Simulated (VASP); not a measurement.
# AlInCl4 (F-43m) in VASP: further runs, part 2 of 2

VASP 6.6.1. The steps go on from the part before.

## (4) Single point, PBE

The input, INCAR:

```
SYSTEM = AlInCl4
ALGO = Normal ; EDIFF = 1E-7
ENCUT = 520 ; GGA = PE
ISIF = 2 ; ISMEAR = 0
LASPH = .TRUE. ; LCHARG = .TRUE.
LELF = .TRUE. ; LREAL = .FALSE.
LVHAR = .TRUE. ; LWAVE = .FALSE.
NBANDS = 31 ; NELM = 100
PREC = Accurate ; SIGMA = 0.1
```

The input, KPOINTS:

```
k-points
0
G
  8 8 8
  0 0 0
```

The input, POSCAR:

```
AlInCl4
1.0
    0.0000000000      4.3117352141      4.3117352141
    4.3117352141      0.0000000000      4.3117352141
    4.3117352141      4.3117352141      0.0000000000
Al In Cl
1 1 4
Direct
    0.0000000000      0.0000000000      0.0000000000
    0.2500000000      0.2500000000      0.2500000000
    0.1246811706      0.6251062765      0.6251062765
    0.6251062765      0.1246811706      0.6251062765
    0.6251062765      0.6251062765      0.1246811706
    0.6251062765      0.6251062765      0.6251062765
```

Potentials or basis: VASP PAW PBE potentials, release 64 (Al, In_d, Cl).

Run with:

```sh
$ cat potpaw_PBE.64/Al/POTCAR potpaw_PBE.64/In_d/POTCAR potpaw_PBE.64/Cl/POTCAR > POTCAR
$ mpirun -np 1 vasp_std > vasp.out
```

OUTCAR:

```text
SYSTEM = AlInCl4
   EDIFF = 1E-7
   ENCUT = 520
   GGA = PE
   ISIF = 2
   ISMEAR = 0
   LASPH = .TRUE.
   LREAL = .FALSE.
   NELM = 100
   PREC = Accurate

 ion  position               nearest neighbor table
   1  0.000  0.000  0.000-
   2  0.250  0.250  0.250-
   3  0.125  0.625  0.625-
   4  0.625  0.125  0.625-
   5  0.625  0.625  0.125-
   6  0.625  0.625  0.625-

  LATTYP: Found a face centered cubic cell.
 ALAT       =     8.6234704282

  Lattice vectors:

 A1 = (   0.0000000000,   4.3117352141,   4.3117352141)
 A2 = (   4.3117352141,   0.0000000000,   4.3117352141)
 A3 = (   4.3117352141,   4.3117352141,   0.0000000000)

Analysis of symmetry for initial positions (statically):
=====================================================================
 Subroutine PRICEL returns:
 Original cell was already a primitive cell.

 Routine SETGRP: Setting up the symmetry group for a
 face centered cubic supercell.

 Subroutine GETGRP returns: Found 24 space group operations
 (whereof 24 operations were pure point group operations)
 out of a pool of 48 trial point group operations.

The static configuration has the point symmetry T_d .

Analysis of symmetry for dynamics (positions and initial velocities):
=====================================================================
 Subroutine PRICEL returns:
 Original cell was already a primitive cell.

 Routine SETGRP: Setting up the symmetry group for a
 face centered cubic supercell.

 Subroutine GETGRP returns: Found 24 space group operations
 (whereof 24 operations were pure point group operations)
 out of a pool of 48 trial point group operations.

The dynamic configuration has the point symmetry T_d .

 Subroutine INISYM returns: Found 24 space group operations
 (whereof 24 operations are pure point group operations),
 and found     1 'primitive' translations
[... 122 lines left out ...]
     AMIX     =   0.40;   BMIX     =  1.00
     AMIX_MAG =   1.60;   BMIX_MAG =  1.00
  volume/ion in A,a.u.               =      26.72       180.31
  Fermi-wavevector in a.u.,A,eV,Ry     =   1.063891  2.010462 15.399934  1.131863
  Thomas-Fermi vector in A             =   2.199391
   LORBIT       =      0    0 simple, 1 ext, 2 COOP (PROOUT), +10 PAW based schemes
   GGA     = PE    functional components
   LHFCALC =     F    Hartree Fock is set to
   AEXX    =    0.0000 exact exchange contribution
   IVDW    =     0    specifies the selected vdW correction
   LEPSILON=     F    determine dielectric tensor
   LRPA    =     F    only Hartree local field effects (RPA)
 non-spin polarized calculation
 Gauss-broadening in eV      SIGMA  =   0.10
  energy-cutoff  :      520.00
  volume of cell :      160.32
 maximum number of plane-waves:      4340
 NGX is ok and might be reduce to    48
   NGX = 23   NGY = 23   NGZ = 23

 number of electron      43.9999991 magnetization

 Free energy of the ion-electron system (eV)
  ---------------------------------------------------
  ext. energy  EPLUGINS =         0.00000000
  ---------------------------------------------------
  free energy    TOTEN  =       -12.83839713 eV

  energy without entropy =      -12.78313146  energy(sigma->0) =      -12.81076429

 E-fermi :   2.1907     XC(G=0):  -8.7009

 val. band max:        2.1775542535   @ k =   0.5000   0.1250   0.0000
 cond. band min:       2.1985069311   @ k =   0.1250   0.0000   0.0000
 fundamental gap:      0.0209526776
 Fermi energy:         2.1907432130

 k-point     1 :       0.0000    0.0000    0.0000
  band No.  band energies     occupation
      1     -12.6209      2.00000
      2     -11.6158      2.00000
      3     -11.6158      2.00000
      4     -11.6158      2.00000
      5     -11.5944      2.00000
      6     -11.5944      2.00000
[... 805 lines left out ...]
     30      10.5805      0.00000
     31      10.7093      0.00000

 [... further k-points ...]

------------------------ aborting loop because EDIFF is reached ----------------------------------------

  FORCE on cell =-STRESS in cart. coord.  units (eV):
  Direction    XX          YY          ZZ          XY          YZ          ZX
  --------------------------------------------------------------------------------------
  -------------------------------------------------------------------------------------
  Total       -0.0727569     -0.0727569     -0.0727569     -0.0000000     -0.0000000      0.0000000
  in kB       -0.7271069     -0.7271069     -0.7271069     -0.0000000     -0.0000000      0.0000000
  external PRESSURE =      -0.7271069 kB  Pullay stress =       0.0000000 kB

 VOLUME and BASIS-vectors are now :
 -----------------------------------------------------------------------------
  energy-cutoff  :      520.00
  volume of cell :      160.32
      direct lattice vectors                 reciprocal lattice vectors
     0.000000000  4.311735214  4.311735214    -0.115962594  0.115962594  0.115962594
     4.311735214  0.000000000  4.311735214     0.115962594 -0.115962594  0.115962594
     4.311735214  4.311735214  0.000000000     0.115962594  0.115962594 -0.115962594

 POSITION                                       TOTAL-FORCE (eV/Angst)
 -----------------------------------------------------------------------------------
      0.00000      0.00000      0.00000        -0.000000     -0.000000     -0.000000
      2.15587      2.15587      2.15587         0.000000     -0.000000     -0.000000
      5.39059      3.23288      3.23288         0.004464     -0.004464     -0.004464
      3.23288      5.39059      3.23288        -0.004464      0.004464     -0.004464
      3.23288      3.23288      5.39059        -0.004464     -0.004464      0.004464
      5.39059      5.39059      5.39059         0.004464      0.004464      0.004464
 -----------------------------------------------------------------------------------
    total drift:                               -0.000001     -0.000001     -0.000001

  FREE ENERGIE OF THE ION-ELECTRON SYSTEM (eV)
  ---------------------------------------------------
  free  energy   TOTEN  =       -12.8383971291 eV

  energy  without entropy=      -12.7831314589  energy(sigma->0) =      -12.81076429
```

Run time: 94 s. Hardware: 1 thread of Intel Xeon 6975P-C (Granite Rapids), shared host; peak memory 0.39 GiB.

Results:

```yaml
Free_energy: -12.8384 eV
Pressure: -0.1 GPa
Largest_force: 0.008 eV/Å
Band_gap_on_the_k_mesh: zero (bands 22 and 23 overlap by 0.45 eV)
```

Forces on the atoms (eV/Å):
```
Al   0.000  0.000  0.000
In   0.000  0.000  0.000
Cl   0.004 -0.004 -0.004
Cl  -0.004  0.004 -0.004
Cl  -0.004 -0.004  0.004
Cl   0.004  0.004  0.004
```

Levels at points of the mesh, in eV from the Fermi level:
| k point | band 19 | band 20 | band 21 | band 22 | band 23 | band 24 | band 25 | band 26 |
| --- | --- | --- | --- | --- | --- | --- | --- | --- |
| (0.00, 0.00, 0.00) | -0.42 | -0.42 | 0.22 | 0.22 | 0.22 | 1.63 | 1.63 | 1.63 |
| (0.50, 0.00, 0.00) | -1.74 | -1.00 | -0.41 | 0.15 | 0.15 | 2.28 | 2.64 | 2.64 |
| (0.50, 0.50, 0.00) | -1.69 | -1.04 | -1.02 | 0.04 | 0.04 | 2.61 | 2.61 | 3.37 |

Caveat: spin-orbit coupling is left out, which moves the levels of the heavy elements.
